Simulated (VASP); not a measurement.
Input of a VASP 6.6.1 run:

The input INCAR:

```
SYSTEM = MnSe
ALGO = Normal
EDIFF = 1E-6
ENCUT = 520
GGA = PE
ISIF = 2
ISMEAR = 0
ISPIN = 2
LASPH = .TRUE.
LCHARG = .TRUE.
LDAU = .TRUE.
LDAUJ = 0 0
LDAUL = 2 -1
LDAUPRINT = 1
LDAUTYPE = 2
LDAUU = 4 0
LELF = .TRUE.
LMAXMIX = 4
LORBIT = 11
LREAL = .FALSE.
LVHAR = .TRUE.
LWAVE = .FALSE.
MAGMOM = 5.02 0.09
NBANDS = 20
NELM = 150
PREC = Accurate
SIGMA = 0.05
```

The input KPOINTS:

```
k-points
0
G
  6 6 6
  0 0 0
```

The input POSCAR:

```
MnSe
1.0
    0.0000000000      2.7239995800      2.7239995800
    2.7239995800      0.0000000000      2.7239995800
    2.7239995800      2.7239995800      0.0000000000
Mn Se
1 1
Direct
    0.0000000000      0.0000000000      0.0000000000
    0.5000000000      0.5000000000      0.5000000000
```

Potentials or basis: VASP PAW PBE potentials, release 64 (Mn_pv, Se).

Command:

```bash
$ cat potpaw_PBE.64/Mn_pv/POTCAR potpaw_PBE.64/Se/POTCAR > POTCAR
$ mpirun -np 1 vasp_std > vasp.out
```

**Question.** What does it give for the site moments?

**Answer.** Mn +4.60; Se +0.08 μB.

**Question.** Estimate the pressure.

**Answer.** 4.2 GPa.

Eigenvalues of the final occupation matrices:
```csv
site,spin,trace,eigenvalues
site 1 d,1,4.71,0.93 0.93 0.93 0.95 0.95
site 1 d,2,0.19,0.01 0.01 0.01 0.08 0.08
```

Caveat: a cell with one magnetic atom can't hold antiferromagnetic order, which such compounds often take. The state reached can hang on the start; a lower one may exist.

Timing: the PBE+U single point behind this (2 atoms in its input) took 17 s of wall time on one MPI rank of AMD EPYC 9R45 (Zen 5). The host was shared with other jobs.
